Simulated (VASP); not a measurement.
# ZrO2: structure and properties in VASP, part 5 of 7

Aim: relax ZrO2, then compute properties on the relaxed cell. The start is a cell from a database of measured crystal structures.

VASP 6.6.1, plane waves and PAW; the level of theory is named at each step.

So far, gap on the k-mesh (eV): step 2 (relaxing cell and atoms (rev-vdW-DF2)) 3.63; step 5 (total and projected DOS (rev-vdW-DF2)) 3.60.

## (7) Optical spectrum (rev-vdW-DF2)

Level of this step: rev-vdW-DF2; plane waves and PAW (Zr_sv, O) (VASP).

LOPTICS sums transitions from filled to empty bands. The mesh is finer than in the run before. NBANDS is raised for it.

The input, INCAR:

```
SYSTEM = ZrO2
PREC = Accurate
ENCUT = 520
EDIFF = 1E-06
NELM = 100
ISMEAR = 0
SIGMA = 0.05
LREAL = .FALSE.
ALGO = Normal
GGA = MK
AGGAC = 0
LUSE_VDW = .TRUE.
PARAM1 = 0.1234
PARAM2 = 0.711357
ZAB_VDW = -1.8867
LASPH = .TRUE.
NBANDS = 144
LORBIT = 11
LWAVE = .FALSE.
LCHARG = .FALSE.
KPAR = 8
LOPTICS = .TRUE.
NEDOS = 1500
CSHIFT = 0.1
```

The input, POSCAR:

```
ZrO2
1.0
    5.1476340698      0.0000000000      0.0000288461
    0.0000000000      5.2481547154      0.0000000000
   -0.8545391911      0.0000000000      5.2461993768
Zr O
4 8
Direct
    0.2769356940      0.0419720662      0.2096683446
    0.7230643060      0.5419720662      0.2903316554
    0.7230643060      0.9580279338      0.7903316554
    0.2769356940      0.4580279338      0.7096683446
    0.0732571363      0.3413453752      0.3372350184
    0.9267428637      0.8413453752      0.1627649816
    0.9267428637      0.6586546248      0.6627649816
    0.0732571363      0.1586546248      0.8372350184
    0.4473210472      0.7582589404      0.4801142094
    0.5526789528      0.2582589404      0.0198857906
    0.5526789528      0.2417410596      0.5198857906
    0.4473210472      0.7417410596      0.9801142094
```

The input, KPOINTS:

```
Automatic mesh
0
Gamma
8 8 8
0 0 0
```

The projector-augmented-wave data sets are Zr_sv and O (PBE family, release 64).

The run is started by

```console
mpirun -np 8 vasp_std
```

The program printed:

```text
[... set-up lines as in an earlier step ...]
 entering main loop
       N       E                     dE             d eps       ncg     rms          rms(c)
DAV:   1     0.901187714881E+03    0.90119E+03   -0.43663E+04 48960   0.679E+02
DAV:   2    -0.602900347024E+02   -0.96148E+03   -0.89786E+03 55000   0.248E+02
DAV:   3    -0.118549647482E+03   -0.58260E+02   -0.56405E+02 71176   0.537E+01
DAV:   4    -0.120581508045E+03   -0.20319E+01   -0.20165E+01 59312   0.831E+00
DAV:   5    -0.120612490031E+03   -0.30982E-01   -0.30978E-01 56992   0.116E+00    0.515E+01
DAV:   6    -0.967622304343E+02    0.23850E+02   -0.15509E+01 58312   0.209E+01    0.176E+01
DAV:   7    -0.965318796105E+02    0.23035E+00   -0.38292E+00 55400   0.494E+00    0.154E+01
DAV:   8    -0.967071364783E+02   -0.17526E+00   -0.17621E+00 54608   0.436E+00    0.157E+01
DAV:   9    -0.963598654292E+02    0.34727E+00   -0.42134E-01 53504   0.221E+00    0.110E+00
DAV:  10    -0.963570916304E+02    0.27738E-02   -0.27403E-02 55864   0.510E-01    0.770E-01
DAV:  11    -0.963569156175E+02    0.17601E-03   -0.34823E-03 54280   0.159E-01    0.684E-02
DAV:  12    -0.963569132470E+02    0.23705E-05   -0.46478E-05 58160   0.183E-02    0.404E-02
DAV:  13    -0.963569329942E+02   -0.19747E-04   -0.30967E-05 52624   0.135E-02    0.466E-03
DAV:  14    -0.963569329083E+02    0.85873E-07   -0.58754E-07 47088   0.254E-03
   1 F= -.96356933E+02 E0= -.96356933E+02  d E =-.266635E-14
 optical routines
 imaginary and real dielectric function
 recalculating local potential from charge density
 direction            1
 direction            2
 direction            3
```

Elapsed: 4.5 min, on 8 MPI ranks of AMD EPYC 9R45, shared host; peak memory 33 GiB.

Parts of OUTCAR (step 7):

```text
   k-points           NKPTS =    170   k-points in BZ     NKDIM =    170   number of bands    NBANDS=    144

   NELECT =      96.0000    total number of electrons

 E-fermi :   5.9046

 k-point     1 :       0.0000    0.0000    0.0000
  band No.  band energies     occupation
    ...
     44       4.8438      2.00000
     45       5.0089      2.00000
     46       5.2099      2.00000
     47       5.4798      2.00000
     48       5.6597      2.00000
     49       9.5752      0.00000
     50      10.0550      0.00000
     51      10.3069      0.00000
     52      10.5436      0.00000
     53      10.5917      0.00000
    ...

  Total        0.0330496      0.0056826      0.0448843      0.0000000      0.0000000     -0.0029277
  in kB        0.3736087      0.0642384      0.5073946      0.0000000      0.0000000     -0.0330965
  external PRESSURE =       0.3150806 kB  Pullay stress =       0.0000000 kB

 POSITION                                       TOTAL-FORCE (eV/Angst)
 -----------------------------------------------------------------------------------
      1.24639      0.22028      1.09997         0.003705      0.000975     -0.000539
      3.47397      2.84435      1.52316        -0.003705      0.000975      0.000539
      3.04670      5.02788      4.14626        -0.003705     -0.000975      0.000539
      0.81912      2.40380      3.72307         0.003705     -0.000975     -0.000539
      0.08892      1.79143      1.76920        -0.002610     -0.002514     -0.004373
      4.63144      4.41551      0.85392         0.002610     -0.002514      0.004373
      4.20417      3.45672      3.47702         0.002610      0.002514      0.004373
     -0.33835      0.83264      4.39230        -0.002610      0.002514     -0.004373
      1.89237      3.97946      2.51879         0.006418      0.001170      0.006490
      2.82800      1.35538      0.10434        -0.006418      0.001170     -0.006490
      2.40073      1.26869      2.72744        -0.006418     -0.001170     -0.006490
      1.46510      3.89277      5.14189         0.006418     -0.001170      0.006490
 -----------------------------------------------------------------------------------
    total drift:                               -0.000000      0.000000      0.000000

  FREE ENERGIE OF THE ION-ELECTRON SYSTEM (eV)
  ---------------------------------------------------
  free  energy   TOTEN  =       -96.3569329083 eV

  energy  without entropy=      -96.3569329083  energy(sigma->0) =      -96.35693291

Total vdW correction in eV:     14.8981402

Total vdW correction in eV:     14.8981402

 plasma frequency squared (from intraband transitions) (eV^2)
  --------------------------------------------------------------------------------------
       0.000       0.000       0.000
       0.000       0.000       0.000
       0.000       0.000       0.000

[... 9 parts as in an earlier step ...]

[... 7 further parts left out ...]
```

These are independent-particle spectra without excitons or local fields, and fine structure depends on the mesh and on CSHIFT.

Numbers from this step:

```yaml
scf_cycles: 14
bands: 144
irreducible_k_points: 170
fermi_energy: 5.905 eV
pressure: 0.03151 GPa
```

Imaginary dielectric function against photon energy; read off at these points:

| photon energy (eV) | xx | yy | zz |
| --- | --- | --- | --- |
| 0.0 | 0 | 0 | 0 |
| 1.0 | 0.0177 | 0.0186 | 0.0141 |
| 2.0 | 0.0425 | 0.0458 | 0.0331 |
| 3.0 | 0.0939 | 0.113 | 0.0694 |
| 4.0 | 0.427 | 1.19 | 0.255 |
| 5.0 | 5.05 | 5.20 | 3.19 |
| 6.0 | 6.47 | 5.92 | 4.62 |
| 6.4 | 7.35 | 6.35 | 4.69 |
| 7.0 | 6.38 | 6.25 | 5.23 |
| 8.0 | 7.42 | 7.77 | 8.99 |
| 8.5 | 7.73 | 8.47 | 10.2 |
| 8.6 | 8.02 | 8.42 | 10.4 |
| 9.0 | 7.38 | 7.40 | 8.67 |
| 10.0 | 5.18 | 4.55 | 5.35 |
| 11.0 | 2.75 | 2.94 | 2.62 |
| 12.0 | 1.54 | 1.99 | 1.42 |
| 13.0 | 1.17 | 1.24 | 0.760 |
| 14.0 | 1.17 | 0.992 | 0.810 |
| 15.0 | 0.889 | 1.02 | 0.851 |
| 16.0 | 0.869 | 1.08 | 0.897 |
| 17.0 | 1.06 | 1.18 | 1.11 |
| 18.0 | 1.19 | 1.14 | 1.41 |
| 19.0 | 1.38 | 1.18 | 1.26 |
| 19.8 | 1.52 | 1.42 | 1.61 |
| 20.0 | 1.46 | 1.43 | 1.74 |
| 21.0 | 1.50 | 1.53 | 1.75 |
| 22.0 | 1.27 | 1.38 | 1.42 |
| 23.0 | 1.11 | 1.13 | 1.09 |
| 24.0 | 0.967 | 0.940 | 0.913 |

The real dielectric function by photon energy:

```csv
photon energy (eV),xx,yy,zz
0.0,5.51,5.54,5.12
0.5,5.53,5.56,5.13
1.0,5.60,5.63,5.18
1.5,5.71,5.75,5.28
2.0,5.89,5.94,5.41
2.5,6.14,6.22,5.61
3.0,6.53,6.66,5.90
3.5,7.13,7.47,6.33
4.0,8.26,8.07,7.08
4.5,9.78,9.23,8.19
5.0,9.36,8.52,8.81
5.5,6.88,6.68,7.23
6.0,6.65,6.36,6.12
6.5,4.62,5.51,6.15
7.0,4.00,4.39,6.38
7.5,3.83,4.56,6.42
8.0,3.38,3.27,5.30
8.5,2.10,1.61,2.68
9.0,0.0680,-0.684,-1.08
9.5,-1.07,-1.46,-1.72
10.0,-2.06,-1.98,-2.74
10.5,-2.19,-1.55,-2.64
11.0,-1.80,-1.48,-2.26
11.5,-1.54,-1.04,-1.63
12.0,-0.859,-0.845,-1.10
12.5,-0.532,-0.686,-0.759
13.0,-0.208,-0.414,-0.326
13.5,0.00672,-0.148,0.112
14.0,0.137,0.235,0.366
14.5,0.203,0.421,0.552
15.0,0.439,0.494,0.713
15.5,0.607,0.636,0.835
16.0,0.737,0.755,1.08
16.5,0.956,0.833,1.10
17.0,1.00,0.863,1.21
17.5,1.02,0.859,1.23
18.0,1.10,0.836,1.05
18.5,1.04,0.899,0.988
19.0,1.02,1.02,1.12
19.5,0.939,0.995,1.29
20.0,0.760,0.879,1.17
20.5,0.771,0.840,0.889
21.0,0.693,0.691,0.665
21.5,0.541,0.571,0.446
22.0,0.461,0.467,0.293
22.5,0.435,0.372,0.291
23.0,0.468,0.343,0.305
23.5,0.453,0.371,0.341
24.0,0.518,0.389,0.383
24.5,0.510,0.428,0.403
```

The mean of ε2 over directions passes 5 % of its top at 3.84 eV, against a least direct gap of 3.66 eV on this mesh, so absorption sets in close to the direct gap.

## (8) Core-level energies (rev-vdW-DF2)

Core levels shift with the potential at each site, so they tell like atoms on unlike sites apart.

INCAR, as its differences from that of step 7:

```diff
@@ -16,3 +16,3 @@
 LASPH = .TRUE.
-NBANDS = 144
+NBANDS = 60
 LORBIT = 11
@@ -21,4 +21,2 @@
 KPAR = 8
-LOPTICS = .TRUE.
-NEDOS = 1500
-CSHIFT = 0.1
+ICORELEVEL = 1
```

POSCAR is that of step 7.

The input, KPOINTS:

```
Automatic mesh
0
Gamma
5 5 5
0 0 0
```

The run is started by

```console
mpirun -np 8 vasp_std
```

The program printed:

```text
[... set-up lines as in an earlier step ...]
 entering main loop
       N       E                     dE             d eps       ncg     rms          rms(c)
[... 14 cycles as in an earlier step ...]
DAV:  15    -0.963569873557E+02   -0.41248E-06   -0.16708E-06  3624   0.693E-03
   1 F= -.96356987E+02 E0= -.96356987E+02  d E =-.203297E-14
```

The job ended after 63 s (8 MPI ranks; peak memory 5.9 GiB; 8.2 min of CPU time).

OUTCAR, selected parts (step 8):

```text
   NELECT =      96.0000    total number of electrons

 the core state eigenenergies are
   1-  1s -17809.1033  2s  -2456.5180  2p  -2189.0082  3s   -391.7601  3p   -304.6438
       3d   -161.7608
   2-  1s -17809.1033  2s  -2456.5180  2p  -2189.0082  3s   -391.7601  3p   -304.6438
       3d   -161.7608
   3-  1s -17809.1033  2s  -2456.5180  2p  -2189.0082  3s   -391.7601  3p   -304.6438
       3d   -161.7608
   4-  1s -17809.1033  2s  -2456.5180  2p  -2189.0082  3s   -391.7601  3p   -304.6438
       3d   -161.7608
   5-  1s   -497.4846
   6-  1s   -497.4846
   7-  1s   -497.4846
   8-  1s   -497.4846
   9-  1s   -497.9069
  10-  1s   -497.9069
  11-  1s   -497.9069
  12-  1s   -497.9069

 E-fermi :   5.9118

 k-point     1 :       0.0000    0.0000    0.0000
  band No.  band energies     occupation
    ...
     44       4.8438      2.00000
     45       5.0088      2.00000
     46       5.2099      2.00000
     47       5.4798      2.00000
     48       5.6596      2.00000
     49       9.5753      0.00000
     50      10.0550      0.00000
     51      10.3069      0.00000
     52      10.5436      0.00000
     53      10.5917      0.00000
    ...

Total vdW correction in eV:     14.8982001

  Total        0.0302304      0.0035606      0.0425615      0.0000000      0.0000000     -0.0028007
  in kB        0.3417391      0.0402504      0.4811367      0.0000000      0.0000000     -0.0316604
  external PRESSURE =       0.2877088 kB  Pullay stress =       0.0000000 kB

 POSITION                                       TOTAL-FORCE (eV/Angst)
 -----------------------------------------------------------------------------------
      1.24639      0.22028      1.09997         0.003609      0.001118     -0.000783
      3.47397      2.84435      1.52316        -0.003609      0.001118      0.000783
      3.04670      5.02788      4.14626        -0.003609     -0.001118      0.000783
      0.81912      2.40380      3.72307         0.003609     -0.001118     -0.000783
      0.08892      1.79143      1.76920        -0.002640     -0.002483     -0.004342
      4.63144      4.41551      0.85392         0.002640     -0.002483      0.004342
      4.20417      3.45672      3.47702         0.002640      0.002483      0.004342
     -0.33835      0.83264      4.39230        -0.002640      0.002483     -0.004342
      1.89237      3.97946      2.51879         0.006412      0.001133      0.006479
      2.82800      1.35538      0.10434        -0.006412      0.001133     -0.006479
      2.40073      1.26869      2.72744        -0.006412     -0.001133     -0.006479
      1.46510      3.89277      5.14189         0.006412     -0.001133      0.006479
 -----------------------------------------------------------------------------------
    total drift:                               -0.000000      0.000000      0.000000

  FREE ENERGIE OF THE ION-ELECTRON SYSTEM (eV)
  ---------------------------------------------------
  free  energy   TOTEN  =       -96.3569873557 eV

  energy  without entropy=      -96.3569873557  energy(sigma->0) =      -96.35698736

Total vdW correction in eV:     14.8981604

[... 10 parts as in an earlier step ...]

[... 6 further parts left out ...]
```

These are scalar-relativistic Kohn-Sham levels of the ground state, with no core hole, so they are not binding energies.

This step gave:

| Quantity | Value |
| --- | --- |
| SCF cycles | 15 |
| bands | 60 |
| irreducible k-points | 39 |
| free energy (TOTEN) | -96.3570 eV |
| Fermi energy | 5.912 eV |
| pressure | 0.02877 GPa |
| conduction bottom at k | 0.4, 0, 0.2 |
| least direct gap at k | 0.4, 0, 0.2 |
| gap on the k-mesh | 3.631 eV |
| least direct gap on the k-mesh | 3.675 eV |

Kohn-Sham core levels. Core levels, by row:

| atom | shell | level below the valence-band top (eV) |
| --- | --- | --- |
| Zr1 | 1s | 17815 |
| Zr1 | 2s | 2462 |
| Zr1 | 2p | 2195 |
| Zr1 | 3s | 397.4 |
| Zr1 | 3p | 310.3 |
| Zr1 | 3d | 167.4 |
| Zr2 | 1s | 17815 |
| Zr2 | 2s | 2462 |
| Zr2 | 2p | 2195 |
| Zr2 | 3s | 397.4 |
| Zr2 | 3p | 310.3 |
| Zr2 | 3d | 167.4 |
| Zr3 | 1s | 17815 |
| Zr3 | 2s | 2462 |
| Zr3 | 2p | 2195 |
| Zr3 | 3s | 397.4 |
| Zr3 | 3p | 310.3 |
| Zr3 | 3d | 167.4 |
| Zr4 | 1s | 17815 |
| Zr4 | 2s | 2462 |
| Zr4 | 2p | 2195 |
| Zr4 | 3s | 397.4 |
| Zr4 | 3p | 310.3 |
| Zr4 | 3d | 167.4 |
| O5 | 1s | 503.1 |
| O6 | 1s | 503.1 |
| O7 | 1s | 503.1 |
| O8 | 1s | 503.1 |
| O9 | 1s | 503.6 |
| O10 | 1s | 503.6 |
| O11 | 1s | 503.6 |
| O12 | 1s | 503.6 |

The O 1s level differs by about 0.4 eV between unlike sites.

(Part 5 of 7 ends here.)

[Lines on the potential files, build, host, timing and source positions are cut from VASP's logs without a mark.]

[Logs are printed without paths, hosts, clocks, repeated set-up lines and the standing remarks that a program may print on its own settings, such as how far it seeks lower states.]

[Hosts, paths, dates, database ids (printed as entryN), source tags and the programs' standing remarks are cut or masked in the printed files.]

[A measured line is paired with the nearest computed mode of its activity, which favours agreement.]

[In band tables of VASP the shares of atoms and orbitals are scaled to a sum of 1 inside the atoms' spheres.]
